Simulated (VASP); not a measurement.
# BeCo (Pm-3m) in VASP: single point with r2SCAN

Aim: the single point of BeCo with r2SCAN.

All numbers are computed with VASP 6.6.1; they aren't measurements. Logs are shortened: lines on timing, memory, paths and dates and some standing lists are left out, and cuts for length are marked.

## Step 1: The cell of the first run

It takes space group Pm-3m (No. 221, cubic). Conventional cell: a = 2.573 Å, b = 2.573 Å, c = 2.573 Å, α = 90.00°, β = 90.00°, γ = 90.00°. Be (site symmetry m-3m) has 8 Co at 2.23 Å and 6 Be at 2.57 Å within 2.9 Å. Within 2.9 Å of Co (site symmetry m-3m) lie 8 Be at 2.23 Å and 6 Co at 2.57 Å.

## Step 2: Single point, r2SCAN, collinear spin, ferromagnetic start

The input, POSCAR:

```
BeCo
1.0
    2.5728690937      0.0000000000      0.0000000000
    0.0000000000      2.5728690937      0.0000000000
    0.0000000000      0.0000000000      2.5728690937
Be Co
1 1
Direct
    0.0000000000      0.0000000000      0.0000000000
    0.5000000000      0.5000000000      0.5000000000
```

The input, INCAR.step1:

```
PREC     = Accurate       # precision mode
ENCUT    = 520            # plane-wave cutoff, eV
ISMEAR   = 0              # smearing method
SIGMA    = 0.1            # smearing width, eV
LREAL    = False          # projectors in reciprocal space
LASPH    = True           # aspherical terms in the spheres
NELM     = 150            # most SCF steps
ISPIN    = 2              # spin polarisation
MAGMOM   = 0 -0.42        # initial moments
LMAXMIX  = 4              # l up to which the mixer works
NBANDS   = 16             # bands
GGA      = PE             # functional
ALGO     = Normal         # electronic algorithm
EDIFF    = 1E-4           # SCF threshold, eV
LWAVE    = True           # write WAVECAR
LCHARG   = False          # write CHGCAR
```

The input, INCAR.step2:

```
PREC     = Accurate       # precision mode
ENCUT    = 520            # plane-wave cutoff, eV
EDIFF    = 1E-7           # SCF threshold, eV
ISMEAR   = 0              # smearing method
SIGMA    = 0.1            # smearing width, eV
LREAL    = False          # projectors in reciprocal space
LASPH    = True           # aspherical terms in the spheres
NELM     = 150            # most SCF steps
ALGO     = Normal         # electronic algorithm
ISIF     = 2              # what is computed and relaxed
LWAVE    = False          # write WAVECAR
LCHARG   = False          # write CHGCAR
ISPIN    = 2              # spin polarisation
MAGMOM   = 0 -0.42        # initial moments
LORBIT   = 11             # projections on sites
LMAXMIX  = 4              # l up to which the mixer works
METAGGA  = R2SCAN         # meta-GGA
LMIXTAU  = True         
NBANDS   = 16             # bands
ISTART   = 1
```

The input, KPOINTS:

```
Automatic mesh
0
Gamma
  22 22 22
```

Potentials or basis: VASP PAW PBE potentials, release 64 (Be, Co).

The run is started by

```
$ cat potpaw_PBE.64/Be/POTCAR potpaw_PBE.64/Co/POTCAR > POTCAR
$ cp INCAR.step1 INCAR
$ mpirun -np 1 vasp_std > vasp.out
$ cp INCAR.step2 INCAR
$ mpirun -np 1 vasp_std > vasp.out
```

OUTCAR:

```text
PREC = Accurate
   ENCUT = 520
   EDIFF = 1E-7
   ISMEAR = 0
   LREAL = False
   LASPH = True
   NELM = 150
   ISIF = 2
   ISPIN = 2
   LORBIT = 11
   METAGGA = R2SCAN
   ISTART = 1

 ion  position               nearest neighbor table
   1  0.000  0.000  0.000-   2 2.23   2 2.23   2 2.23   2 2.23   2 2.23   2 2.23   2 2.23   2 2.23

   2  0.500  0.500  0.500-   1 2.23   1 2.23   1 2.23   1 2.23   1 2.23   1 2.23   1 2.23   1 2.23

  LATTYP: Found a simple cubic cell.
 ALAT       =     2.5728690937

  Lattice vectors:

 A1 = (   2.5728690937,   0.0000000000,   0.0000000000)
 A2 = (   0.0000000000,   2.5728690937,   0.0000000000)
 A3 = (   0.0000000000,   0.0000000000,   2.5728690937)

Analysis of symmetry for initial positions (statically):
=====================================================================
 Subroutine PRICEL returns:
 Original cell was already a primitive cell.

 Routine SETGRP: Setting up the symmetry group for a
 simple cubic supercell.

 Subroutine GETGRP returns: Found 48 space group operations
 (whereof 48 operations were pure point group operations)
 out of a pool of 48 trial point group operations.

The static configuration has the point symmetry O_h .

Analysis of symmetry for dynamics (positions and initial velocities):
=====================================================================
 Subroutine PRICEL returns:
 Original cell was already a primitive cell.

 Routine SETGRP: Setting up the symmetry group for a
 simple cubic supercell.

 Subroutine GETGRP returns: Found 48 space group operations
 (whereof 48 operations were pure point group operations)
 out of a pool of 48 trial point group operations.

The dynamic configuration has the point symmetry O_h .

Analysis of structural, dynamic, and magnetic symmetry:
=====================================================================
 Subroutine PRICEL returns:
 Original cell was already a primitive cell.

 Routine SETGRP: Setting up the symmetry group for a
 simple cubic supercell.

 Subroutine GETGRP returns: Found 48 space group operations
 (whereof 48 operations were pure point group operations)
 out of a pool of 48 trial point group operations.

The overall configuration has the point symmetry O_h .

 Subroutine INISYM returns: Found 48 space group operations
 (whereof 48 operations are pure point group operations),
 and found     1 'primitive' translations

[... 118 lines left out ...]
   LORBIT       =     11    0 simple, 1 ext, 2 COOP (PROOUT), +10 PAW based schemes
   METAGGA = R2SCAN    functional components
   LHFCALC =     F    Hartree Fock is set to
   AEXX    =    0.0000 exact exchange contribution
   IVDW    =     0    specifies the selected vdW correction
   LEPSILON=     F    determine dielectric tensor
   LRPA    =     F    only Hartree local field effects (RPA)
 spin polarized calculation
 Gauss-broadening in eV      SIGMA  =   0.10
  energy-cutoff  :      520.00
  volume of cell :       17.03
 maximum number of plane-waves:       480
 NGX is ok and might be reduce to    20
   NGX =  9   NGY =  9   NGZ =  9

 number of electron      11.0000009 magnetization      -0.4361959

 Free energy of the ion-electron system (eV)
  ---------------------------------------------------
  ext. energy  EPLUGINS =         0.00000000
  ---------------------------------------------------
  free energy    TOTEN  =       -17.95429707 eV

  energy without entropy =      -17.94581497  energy(sigma->0) =      -17.95005602

 E-fermi :   9.1165     XC(G=0): -13.7724

 val. band max:        9.1102551598   @ k =   0.4545   0.3182   0.3182
 cond. band min:       9.1191724656   @ k =   0.4545   0.1818   0.1818
 fundamental gap:      0.0089173058
 Fermi energy:         9.1164958909

 spin component 1

 k-point     1 :       0.0000    0.0000    0.0000
  band No.  band energies     occupation
      1      -1.3061      1.00000
      2       6.4865      1.00000
      3       6.4865      1.00000
      4       9.3466      0.00057
      5       9.3466      0.00057
      6       9.3467      0.00057
[... 435 lines left out ...]
      5       9.1777      0.19327
      6       9.2804      0.01022
[... 8 lines left out ...]
     15      39.6767      0.00000
     16      40.5276      0.00000

 [... further k-points ...]

 spin component 2

 k-point     1 :       0.0000    0.0000    0.0000
  band No.  band energies     occupation
      1      -1.1997      1.00000
      2       6.0581      1.00000
      3       6.0581      1.00000
      4       8.5806      1.00000
      5       8.5806      1.00000
      6       8.5806      1.00000
[... 435 lines left out ...]
      5       8.4329      1.00000
      6       8.5186      1.00000
[... 8 lines left out ...]
     15      39.5256      0.00000
     16      40.4128      0.00000

 [... further k-points ...]

------------------------ aborting loop because EDIFF is reached ----------------------------------------

  FORCE on cell =-STRESS in cart. coord.  units (eV):
  Direction    XX          YY          ZZ          XY          YZ          ZX
  --------------------------------------------------------------------------------------
  -------------------------------------------------------------------------------------
  Total        0.0198816      0.0198816      0.0198816     -0.0000000      0.0000000     -0.0000000
  in kB        1.8702903      1.8702903      1.8702903     -0.0000000      0.0000000     -0.0000000
  external PRESSURE =       1.8702903 kB  Pullay stress =       0.0000000 kB

 VOLUME and BASIS-vectors are now :
 -----------------------------------------------------------------------------
  energy-cutoff  :      520.00
  volume of cell :       17.03
      direct lattice vectors                 reciprocal lattice vectors
     2.572869094  0.000000000  0.000000000     0.388671154  0.000000000  0.000000000
     0.000000000  2.572869094  0.000000000     0.000000000  0.388671154  0.000000000
     0.000000000  0.000000000  2.572869094     0.000000000  0.000000000  0.388671154

 POSITION                                       TOTAL-FORCE (eV/Angst)
 -----------------------------------------------------------------------------------
      0.00000      0.00000      0.00000         0.000000      0.000000      0.000000
      1.28643      1.28643      1.28643         0.000000      0.000000      0.000000
 -----------------------------------------------------------------------------------
    total drift:                               -0.000000      0.000000     -0.000000

  FREE ENERGIE OF THE ION-ELECTRON SYSTEM (eV)
  ---------------------------------------------------
  free  energy   TOTEN  =       -17.9542970669 eV

  energy  without entropy=      -17.9458149700  energy(sigma->0) =      -17.95005602

 total charge

# of ion       s       p       d       tot
------------------------------------------
    1        0.467   0.743   0.000   1.210
    2        0.513   0.627   7.432   8.572
--------------------------------------------------
tot          0.980   1.370   7.432   9.782

 magnetization (x)

# of ion       s       p       d       tot
------------------------------------------
    1        0.009   0.030   0.000   0.039
    2       -0.002  -0.002  -0.486  -0.490
--------------------------------------------------
tot          0.007   0.028  -0.486  -0.452
```

It took 6.7 min on 1 thread of Intel Xeon Platinum 8488C (Sapphire Rapids), shared host; peak memory 0.26 GiB.

What came out:

| Property | Result |
| --- | --- |
| Free energy | -17.9543 eV |
| Pressure | 0.2 GPa |
| Net moment | -0.44 μB per cell |
| Site moments | Be +0.04; Co -0.49 μB |
| Valence electrons inside the program's atomic spheres | Be 1.21; Co 8.57 |

Levels at points of the mesh, in eV from the Fermi level:
Spin up:
```csv
k point,band 1,band 2,band 3,band 4,band 5,band 6,band 7,band 8,band 9,band 10
"(0.00, 0.00, 0.00)",-10.42,-2.63,-2.63,0.23,0.23,0.23,8.42,8.42,8.42,16.02
"(0.50, 0.00, 0.00)",-6.43,-4.66,-2.05,-1.11,-1.11,0.34,1.83,13.67,13.67,16.18
"(0.50, 0.50, 0.00)",-4.45,-2.22,-1.54,-1.54,-0.60,-0.60,1.05,7.13,7.74,13.81
"(0.50, 0.50, 0.50)",-4.09,-4.09,-4.09,1.10,1.10,7.12,7.12,7.12,7.89,7.89
```
Spin down:
| k point | band 2 | band 3 | band 4 | band 5 | band 6 | band 7 | band 8 | band 9 | band 10 | band 11 |
| --- | --- | --- | --- | --- | --- | --- | --- | --- | --- | --- |
| (0.00, 0.00, 0.00) | -3.06 | -3.06 | -0.54 | -0.54 | -0.54 | 8.47 | 8.47 | 8.47 | 15.94 | 15.94 |
| (0.50, 0.00, 0.00) | -4.53 | -2.52 | -1.76 | -1.76 | -0.43 | 1.32 | 13.64 | 13.64 | 16.26 | 18.97 |
| (0.50, 0.50, 0.00) | -2.62 | -1.44 | -1.44 | -1.31 | -1.31 | 0.45 | 6.85 | 7.44 | 13.90 | 21.61 |
| (0.50, 0.50, 0.50) | -4.45 | -4.45 | 0.50 | 0.50 | 7.08 | 7.08 | 7.08 | 7.61 | 7.61 | 7.61 |

Caveat: the PAW data sets were made with another functional, which shifts forces and pressure a little.
